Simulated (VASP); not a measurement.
# GW-BSE spectrum of GaSe, part 3 of 3

Aim: the optical spectrum of GaSe with the electron-hole interaction. The cell has space group P6_3/mmc. The start is a cell from a database of measured crystal structures.

VASP 6.6.1, plane waves and PAW; the level of theory is named at each step.

So far, quasiparticle gap on the mesh (eV): step 4 (G0W0) 1.89.

The database entry behind the starting cell differs from later determinations by our own check (a about 0.4 % short), so it need not match the best structure at ambient conditions.

### Step 5. BSE, Tamm-Dancoff

This step: BSE on G0W0 on PBE; plane waves and PAW (Ga_d_GW, Se_GW) (VASP 6.6.1).

The Bethe-Salpeter equation adds the screened attraction of electron and hole to the quasiparticle pairs; ANTIRES = 0 leaves out the coupling to antiresonant pairs.

INCAR reads:

```
SYSTEM = GaSe
PREC = Accurate
ENCUT = 430
ISMEAR = 0
SIGMA = 0.01
LREAL = .FALSE.
GGA = PE
NBANDS = 440
ALGO = BSE
NBANDSO = 5
NBANDSV = 4
OMEGAMAX = 25
NEDOS = 1000
CSHIFT = 0.1
PRECFOCK = Fast
LWAVE = .FALSE.
LCHARG = .FALSE.
ENCUTGW = 100
ANTIRES = 0
```

POSCAR reads:

```
GaSe
1.0
    3.7420000000      0.0000000000      0.0000000000
   -1.8710000000      3.2406670610      0.0000000000
    0.0000000000      0.0000000000     15.9190000000
Ga Se
4 4
Direct
    0.3333333333      0.6666666667      0.1770000000
    0.6666666667      0.3333333333      0.6770000000
    0.3333333333      0.6666666667      0.3230000000
    0.6666666667      0.3333333333      0.8230000000
    0.3333333333      0.6666666667      0.6000000000
    0.6666666667      0.3333333333      0.1000000000
    0.3333333333      0.6666666667      0.9000000000
    0.6666666667      0.3333333333      0.4000000000
```

KPOINTS reads:

```
Automatic mesh
0
Gamma
6 6 1
0 0 0
```

PAW data sets: Ga_d_GW and Se_GW (PBE family, release 64).

Command:

```bash
$ mpirun -np 8 vasp_std
```

Output:

```text
[banner, memory and clock lines left out]
running    8 mpi-ranks, on    1 nodes
 distrk:  each k-point on    8 cores,    1 groups
 distr:  one band on    1 cores,    8 groups

 POSCAR found type information on POSCAR GaSe
 POSCAR found :  2 types and       8 ions
|                                                                             |
|           W    W    AA    RRRRR   N    N  II  N    N   GGGG   !!!           |
|           W    W   A  A   R    R  NN   N  II  NN   N  G    G  !!!           |
|           W    W  A    A  R    R  N N  N  II  N N  N  G       !!!           |
|           W WW W  AAAAAA  RRRRR   N  N N  II  N  N N  G  GGG   !            |
|           WW  WW  A    A  R   R   N   NN  II  N   NN  G    G                |
|           W    W  A    A  R    R  N    N  II  N    N   GGGG   !!!           |
|                                                                             |
|     For optimal performance we recommend to set                             |
|       NCORE = 2 up to number-of-cores-per-socket                            |
|     NCORE specifies how many cores store one orbital (NPAR=cpu/NCORE).      |
|     This setting can greatly improve the performance of VASP for DFT.       |
|     The default, NCORE=1 might be grossly inefficient on modern             |
|     multi-core architectures or massively parallel machines. Do your        |
|     Unfortunately you need to use the default for GW and RPA                |
|     calculations (for HF NCORE is supported but not extensively tested      |
|     yet).                                                                   |
|                                                                             |

|                                                                             |
|           W    W    AA    RRRRR   N    N  II  N    N   GGGG   !!!           |
|           W    W   A  A   R    R  NN   N  II  NN   N  G    G  !!!           |
|           W    W  A    A  R    R  N N  N  II  N N  N  G       !!!           |
|           W WW W  AAAAAA  RRRRR   N  N N  II  N  N N  G  GGG   !            |
|           WW  WW  A    A  R   R   N   NN  II  N   NN  G    G                |
|           W    W  A    A  R    R  N    N  II  N    N   GGGG   !!!           |
|                                                                             |
|     The default for ENCUTGWSOFT is different in this version of VASP.       |
|     please manually set ENCUTGWSOFT =100 in the INCAR file.                 |
|                                                                             |

 LDA part: xc-table for (Slater+PW92), standard interpolation
 found WAVECAR, reading the header
 POSCAR, INCAR and KPOINTS ok, starting setup
 FFT: planning ... GRIDC
 FFT: planning ... GRID_SOFT
 FFT: planning ... GRID
 reading WAVECAR
 the WAVECAR file was read successfully
 initial charge from wavefunction
 available memory per node:     97.25 GB, setting MAXMEM to     99589

 The Fermi energy was updated, please check that it is located mid-gap
 values below the HOMO (VB) or above the LUMO (CB) will cause erroneous energies
 E-fermi :   3.7621

 the WAVEDER file was read successfully
 responsefunction array rank=     456

 min. memory requirement per mpi rank    230.6 MB, per node   1844.6 MB

 Doing            0  frequencies on each core in blocks of            0
 Found all WFULLXXXX.tmp files
 reading now WFULL0001.tmp
 reading now WFULL0002.tmp
 reading now WFULL0003.tmp
 reading now WFULL0004.tmp
 reading now WFULL0005.tmp
 reading now WFULL0006.tmp
 reading now WFULL0007.tmp
 parallelization over k-points
 Using distributed matrix
 Using distributed eigensolver
 allocating two-electron 4 orbital integral table    5    4    5    4
 BSE setting up matrix
 available memory per node:     97.22 GB, setting MAXMEM to     99551
 Calculate matrix elements of the BSE Hamiltonian:
 Workload is divided into blocks of two-electron 4 orbital integrals computed in
  parallel.
 Each block/integral has dimensions  of (   5,   4,   5,   4) orbitals
 Total number of blocks/integrals:                  666
 Number of spins:                                     1
 Number of kpoints:                                  36
 Spin channel:                                        1
  Number of blocks of unoccupied bands:               1
  Number of blocks of occupied bands:                 1
 Number of rows/columns of blocks:                   36

                                                        Time (sec)
               Integrals                 Ranks       Real         CPU
  [         1 -        288/       666]     8         1.68        0.00
  [       289 -        576/       666]     8         3.35        0.00
  [       577 -        648/       666]     6         3.85        0.00
  [       649 -        666/       666]     6         4.10        0.00

 BSE redistributing all elements
 BSE diagonalizing matrix PDSYEVX_ZHEEVX_DESC
 BSE calculating oscillator strength
```

Run time: 9.4 s. Hardware: 8 MPI ranks of AMD EPYC 7R43, shared host; peak memory 3.2 GiB.

Parts of OUTCAR (step 5):

```text
   NELECT =      76.0000    total number of electrons

 E-fermi :   3.7621

[... 9 parts as in an earlier step ...]

[... 1 further part left out ...]
```

Numbers from this step:

- lowest excitation: 1.981 eV

The imaginary dielectric function has structure finer than the step of the table below, so its rows give means over 1 eV, whole bins alone (the curve runs from 0 to 25 eV). Peaks (eV: height): xx 2.9: 9.76, 4.2: 14.5, 4.6: 17.3, 4.9: 15.1, 5.7: 4.46; yy 2.9: 9.76, 4.2: 14.6, 4.6: 17.6, 4.9: 15.3, 5.7: 4.44; zz 2.0: 12.1, 3.9: 13.9, 4.8: 9.87, 6.6: 14.8, 7.1: 16.7.

From 5 filled and 4 empty bands alone, without any pair above OMEGAMAX = 25 eV, so strength is missing wherever others contribute; lines are broadened by CSHIFT, which also makes the tail under the first line. Imaginary dielectric function against photon energy; means over each step:

```
photon energy (eV)       xx       yy       zz
                 1   0.0610   0.0614    0.193
                 2    0.293    0.294     3.53
                 3     3.83     3.84    0.797
                 4     8.75     8.82     7.08
                 5     9.95     10.1     7.75
                 6     1.91     1.90     2.87
                 7    0.335    0.336     7.83
                 8   0.0711   0.0716    0.458
                 9   0.0382   0.0385    0.106
                10   0.0238   0.0240   0.0511
                11   0.0162   0.0163   0.0305
                12   0.0116   0.0117   0.0203
                13  0.00863  0.00868   0.0144
                14  0.00663  0.00666   0.0107
                15  0.00520  0.00526  0.00819
                16  0.00418  0.00422  0.00646
                17  0.00340  0.00344  0.00518
                18  0.00282  0.00285  0.00425
                19  0.00236  0.00238  0.00352
                20  0.00201  0.00202  0.00296
                21  0.00172  0.00173  0.00250
                22  0.00148  0.00149  0.00215
                23  0.00128  0.00130  0.00185
                24  0.00112  0.00114  0.00161
```

Some of the lowest 40 states alone, with states under 2.5 meV apart joined, scaled to the strongest line shown. Exciton lines, with heights relative to the strongest:

| position (eV) | lines merged | oscillator strength |
| --- | --- | --- |
| 1.981 | 1 | 68 |
| 2.879 | 2 | 100 |
| 2.994 | 1 | 0.0 |
| 3.034 | 2 | 0.0 |
| 3.168 | 1 | 0.0 |
| 3.252 | 2 | 33 |
| 3.265 | 3 | 0.0 |
| 3.272 | 1 | 0.0 |
| 3.283 | 1 | 0.0 |
| 3.340 | 2 | 0.0 |
| 3.369 | 2 | 1.1 |
| 3.372 | 1 | 0.0 |
| 3.418 | 2 | 0.0 |
| 3.422 | 1 | 0.0 |
| 3.426 | 3 | 2.9 |
| 3.549 | 1 | 0.0 |
| 3.599 | 2 | 0.0 |
| 3.608 | 1 | 23 |
| 3.640 | 2 | 0.0 |
| 3.659 | 1 | 0.0 |

The lowest excitation lies at 1.981 eV, -235 meV against the direct gap of these orbitals, a distance that this coarse mesh makes far too large. Peak heights aren't converged with the mesh, least of all at the onset.

### Step 6. Without the electron-hole attraction

This step: BSE on G0W0 on PBE, without the electron-hole attraction; plane waves and PAW (Ga_d_GW, Se_GW) (VASP 6.6.1).

LADDER = .FALSE. removes the attraction and keeps the local fields, which shows what the attraction does.

INCAR, as its differences from that of step 5:

```diff
@@ -19 +19,2 @@
 ANTIRES = 0
+LADDER = .FALSE.
```

POSCAR is that of step 5.

KPOINTS is that of step 5.

Command:

```bash
$ mpirun -np 8 vasp_std
```

Output:

```text
[banner, memory and clock lines left out]
 LDA part: xc-table for (Slater+PW92), standard interpolation
 found WAVECAR, reading the header
 POSCAR, INCAR and KPOINTS ok, starting setup
 FFT: planning ... GRIDC
 FFT: planning ... GRID_SOFT
 FFT: planning ... GRID
 reading WAVECAR
 the WAVECAR file was read successfully
 initial charge from wavefunction
 available memory per node:     97.01 GB, setting MAXMEM to     99339

 Doing            0  frequencies on each core in blocks of            0
 parallelization over k-points
 Using distributed matrix
 Using distributed eigensolver
 allocating two-electron 4 orbital integral table    5    4    5    4
 BSE setting up matrix
 available memory per node:     96.82 GB, setting MAXMEM to     99145
 Calculate matrix elements of the BSE Hamiltonian:
 Workload is divided into blocks of two-electron 4 orbital integrals computed in
  parallel.
 Each block/integral has dimensions  of (   5,   4,   5,   4) orbitals
 Total number of blocks/integrals:                  666
 Number of spins:                                     1
 Number of kpoints:                                  36
 Spin channel:                                        1
  Number of blocks of unoccupied bands:               1
  Number of blocks of occupied bands:                 1
 Number of rows/columns of blocks:                   36

                                                        Time (sec)
               Integrals                 Ranks       Real         CPU
  [         1 -        288/       666]     8         0.89        0.00
  [       289 -        576/       666]     8         1.88        0.00
  [       577 -        648/       666]     6         2.22        0.00
  [       649 -        666/       666]     6         2.43        0.00

[... 7 parts as in an earlier step ...]
```

Elapsed: 7.2 s, on 8 MPI ranks; peak memory 2.3 GiB; 51 s of CPU time.

From OUTCAR (step 6):

```text
   NELECT =      76.0000    total number of electrons

 E-fermi :   3.7621

[... 9 parts as in an earlier step ...]

[... 1 further part left out ...]
```

This step gave:

```
lowest excitation : 2.229 eV
```

The imaginary dielectric function has structure finer than the step of the table below, so its rows give means over 1 eV, whole bins alone (the curve runs from 0 to 25 eV). Peaks (eV: height): xx 3.1: 7.47, 4.4: 10.2, 5.3: 22.3, 6.1: 5.97; yy 3.1: 7.47, 4.4: 10.1, 5.3: 22.8, 6.1: 6.01; zz 2.3: 10.7, 4.3: 9.89, 5.8: 8.65, 7.0: 8.33, 7.8: 31.6.

From 5 filled and 4 empty bands alone, without any pair above OMEGAMAX = 25 eV, so strength is missing wherever others contribute; lines are broadened by CSHIFT, which also makes the tail under the first line. The imaginary dielectric function by photon energy; means over each step:

```
photon energy (eV)       xx       yy       zz
                 1   0.0391   0.0393    0.100
                 2    0.140    0.141     3.01
                 3     2.39     2.39    0.529
                 4     3.74     3.74     4.32
                 5     13.0     13.2     6.11
                 6     4.36     4.39     4.05
                 7     1.36     1.37     3.42
                 8    0.130    0.131     8.72
                 9   0.0570   0.0575    0.294
                10   0.0328   0.0331   0.0941
                11   0.0212   0.0214   0.0481
                12   0.0147   0.0149   0.0294
                13   0.0108   0.0109   0.0198
                14  0.00815  0.00823   0.0142
                15  0.00635  0.00640   0.0106
                16  0.00505  0.00509  0.00822
                17  0.00408  0.00413  0.00650
                18  0.00337  0.00340  0.00527
                19  0.00280  0.00283  0.00433
                20  0.00236  0.00239  0.00361
                21  0.00202  0.00203  0.00305
```

The lowest excitation lies at 2.229 eV, +248 meV against the Tamm-Dancoff singlet. Peak heights aren't converged with the mesh, least of all at the onset.

### Step 7. Independent quasiparticles

This step: BSE on G0W0 on PBE, independent quasiparticles; plane waves and PAW (Ga_d_GW, Se_GW) (VASP 6.6.1).

With LADDER and LHARTREE off the pairs don't interact at all, so the lowest line must equal the direct gap.

INCAR, as its differences from that of step 6:

```diff
@@ -20 +20,2 @@
 LADDER = .FALSE.
+LHARTREE = .FALSE.
```

POSCAR is that of step 6.

KPOINTS is that of step 6.

Command:

```bash
$ mpirun -np 8 vasp_std
```

Output:

```text
[banner, memory and clock lines left out]
 LDA part: xc-table for (Slater+PW92), standard interpolation
 found WAVECAR, reading the header
 POSCAR, INCAR and KPOINTS ok, starting setup
 FFT: planning ... GRIDC
 FFT: planning ... GRID_SOFT
 FFT: planning ... GRID
 reading WAVECAR
 the WAVECAR file was read successfully
 initial charge from wavefunction
 available memory per node:     96.19 GB, setting MAXMEM to     98498

 Doing            0  frequencies on each core in blocks of            0
 parallelization over k-points
 Using distributed matrix
 Using distributed eigensolver
 allocating two-electron 4 orbital integral table    5    4    5    4
 BSE setting up matrix
 available memory per node:     95.87 GB, setting MAXMEM to     98170
 Calculate matrix elements of the BSE Hamiltonian:
 Workload is divided into blocks of two-electron 4 orbital integrals computed in
  parallel.
 Each block/integral has dimensions  of (   5,   4,   5,   4) orbitals
 Total number of blocks/integrals:                  666
 Number of spins:                                     1
 Number of kpoints:                                  36
 Spin channel:                                        1
  Number of blocks of unoccupied bands:               1
  Number of blocks of occupied bands:                 1
 Number of rows/columns of blocks:                   36

                                                        Time (sec)
               Integrals                 Ranks       Real         CPU
  [         1 -        288/       666]     8         0.23        0.00
  [       289 -        576/       666]     8         0.44        0.00
  [       577 -        648/       666]     6         0.51        0.00
  [       649 -        666/       666]     6         0.54        0.00

[... 7 parts as in an earlier step ...]
```

Elapsed: 5 s, on 8 MPI ranks; peak memory 2.3 GiB; 34 s of CPU time.

OUTCAR, selected parts (step 7):

```text
   NELECT =      76.0000    total number of electrons

 E-fermi :   3.7621

[... 9 parts as in an earlier step ...]

[... 1 further part left out ...]
```

This step gave:

```yaml
lowest_excitation: 2.216 eV
```

The imaginary dielectric function has structure finer than the step of the table below, so its rows give means over 0.5 eV, whole bins alone (the curve runs from 0 to 25 eV). Peaks (eV: height): xx 3.13: 7.80, 4.43: 11.6, 5.26: 22.3; yy 3.13: 7.80, 4.43: 11.7, 5.26: 22.6; zz 2.25: 11.8, 3.88: 12.1, 4.18: 18.4, 4.93: 21.3, 6.31: 6.17.

From 5 filled and 4 empty bands alone, without any pair above OMEGAMAX = 25 eV, so strength is missing wherever others contribute; lines are broadened by CSHIFT, which also makes the tail under the first line. The imaginary dielectric function by photon energy; means over each step:

| photon energy (eV) | xx | yy | zz |
| --- | --- | --- | --- |
| 0.5 | 0.0182 | 0.0183 | 0.0455 |
| 1.0 | 0.0403 | 0.0405 | 0.119 |
| 1.5 | 0.0729 | 0.0733 | 0.345 |
| 2.0 | 0.136 | 0.137 | 4.47 |
| 2.5 | 0.348 | 0.349 | 3.05 |
| 3.0 | 3.53 | 3.54 | 0.642 |
| 3.5 | 2.33 | 2.33 | 1.96 |
| 4.0 | 2.96 | 2.96 | 11.9 |
| 4.5 | 9.30 | 9.33 | 10.1 |
| 5.0 | 15.4 | 15.7 | 16.2 |
| 5.5 | 9.47 | 9.55 | 5.54 |
| 6.0 | 3.90 | 3.90 | 2.29 |
| 6.5 | 1.72 | 1.73 | 2.86 |
| 7.0 | 0.887 | 0.888 | 0.930 |
| 7.5 | 0.185 | 0.187 | 0.547 |
| 8.0 | 0.104 | 0.105 | 0.129 |
| 8.5 | 0.0697 | 0.0703 | 0.0787 |
| 9.0 | 0.0505 | 0.0509 | 0.0555 |
| 9.5 | 0.0383 | 0.0386 | 0.0418 |
| 10.0 | 0.0300 | 0.0303 | 0.0327 |
| 10.5 | 0.0241 | 0.0244 | 0.0263 |
| 11.0 | 0.0198 | 0.0199 | 0.0215 |
| 11.5 | 0.0165 | 0.0166 | 0.0180 |
| 12.0 | 0.0139 | 0.0140 | 0.0152 |
| 12.5 | 0.0118 | 0.0120 | 0.0130 |
| 13.0 | 0.0102 | 0.0103 | 0.0112 |
| 13.5 | 0.00886 | 0.00892 | 0.00975 |
| 14.0 | 0.00776 | 0.00784 | 0.00854 |
| 14.5 | 0.00683 | 0.00691 | 0.00753 |
| 15.0 | 0.00606 | 0.00612 | 0.00665 |
| 15.5 | 0.00539 | 0.00544 | 0.00596 |
| 16.0 | 0.00483 | 0.00488 | 0.00534 |
| 16.5 | 0.00435 | 0.00438 | 0.00479 |
| 17.0 | 0.00395 | 0.00395 | 0.00435 |
| 17.5 | 0.00356 | 0.00358 | 0.00395 |
| 18.0 | 0.00324 | 0.00327 | 0.00358 |
| 18.5 | 0.00295 | 0.00299 | 0.00327 |
| 19.0 | 0.00270 | 0.00272 | 0.00299 |
| 19.5 | 0.00248 | 0.00250 | 0.00274 |
| 20.0 | 0.00228 | 0.00230 | 0.00253 |
| 20.5 | 0.00210 | 0.00214 | 0.00234 |
| 21.0 | 0.00195 | 0.00196 | 0.00216 |
| 21.5 | 0.00180 | 0.00182 | 0.00200 |

The lowest excitation lies at 2.216 eV, +235 meV against the Tamm-Dancoff singlet. Peak heights aren't converged with the mesh, least of all at the onset.

### Step 8. Summary

This step: BSE on G0W0 on PBE; plane waves and PAW (VASP 6.6.1).

This step runs nothing: it gathers the runs above.

Cost is wall time times ranks on a shared host, for this step alone, without the steps before it. Excitations by level:

| level | first excitation (eV) | cost (core minutes) |
| --- | --- | --- |
| BSE, Tamm-Dancoff | 1.981 | 1.25 |
| without the electron-hole attraction | 2.229 | 0.96 |
| independent quasiparticles | 2.216 | 0.67 |

### Step 9. What came out

- BSE, Tamm-Dancoff: lowest vertical excitation 1.981 eV; direct gap 2.216 eV
- without the electron-hole attraction: lowest vertical excitation 2.229 eV; direct gap 2.216 eV
- independent quasiparticles: lowest vertical excitation 2.216 eV; direct gap 2.216 eV

The Bethe-Salpeter equation puts the lowest vertical singlet excitation at 1.981 eV, 0.23 eV below the direct gap of 2.216 eV; the states within 10 meV of it carry 68 % of the strength of the strongest such group among the lowest 40 states. The attraction moves the centre of weight of eps2 xx over the computed range by -0.62 eV against the run without the attraction, a shift that holds the same mesh error. The binding energy was not obtained: in a well-screened crystal the exciton spreads over many cells, and on this mesh its distance from the gap is set by the mesh and is far too large. On such a mesh the heights of single peaks aren't converged either. Bands, response cutoff and mesh of the GW step weren't tested in this session. Only vertical pairs enter; the least gap on the mesh is indirect, 1.887 eV, and its phonon-assisted absorption is absent. Only the bands set by NBANDSO and NBANDSV form pairs, and any pair above OMEGAMAX = 25 eV is dropped, so the spectrum is that of this window; the window can cut degenerate bands, and the ratio of directions in the curves is that of the window, not of the crystal. Spin-orbit coupling is left out; with Ga and Se in the cell it can split or shift band edges, by an amount that depends on which atoms form them and isn't tested here. The given cell is kept, although it stands at +3.0 GPa at PBE and ENCUT = 430 eV, which holds the mismatch of the given cell with this functional and any basis-set error. The atoms weren't relaxed and carry forces of up to 1.2 eV/Å at PBE in the first static run, so the numbers belong to the given coordinates, and a relaxation would change them. Not tabulated here, as repeats of values shown or as unfit to read for their mesh, reference level or band range: eps2 curves (empty bands); eps1 curves and static values (BSE, empty bands, independent quasiparticles, without the electron-hole attraction); exciton binding energies (BSE); line lists of runs without attraction (independent quasiparticles, without the electron-hole attraction).

[Lines on the potential files, build, host, timing and source positions are cut from VASP's logs without a mark.]

[Logs are printed without paths, hosts, clocks, repeated set-up lines and the standing remarks that a program may print on its own settings, such as how far it seeks lower states.]

[Hosts, paths, dates, database ids (printed as entryN), source tags and the programs' standing remarks are cut or masked in the printed files.]

[Pressures printed for these runs are not shown converged in the cutoff: they can be off by several GPa and have the wrong sign.]

[In band tables of VASP the shares of atoms and orbitals are scaled to a sum of 1 inside the atoms' spheres.]
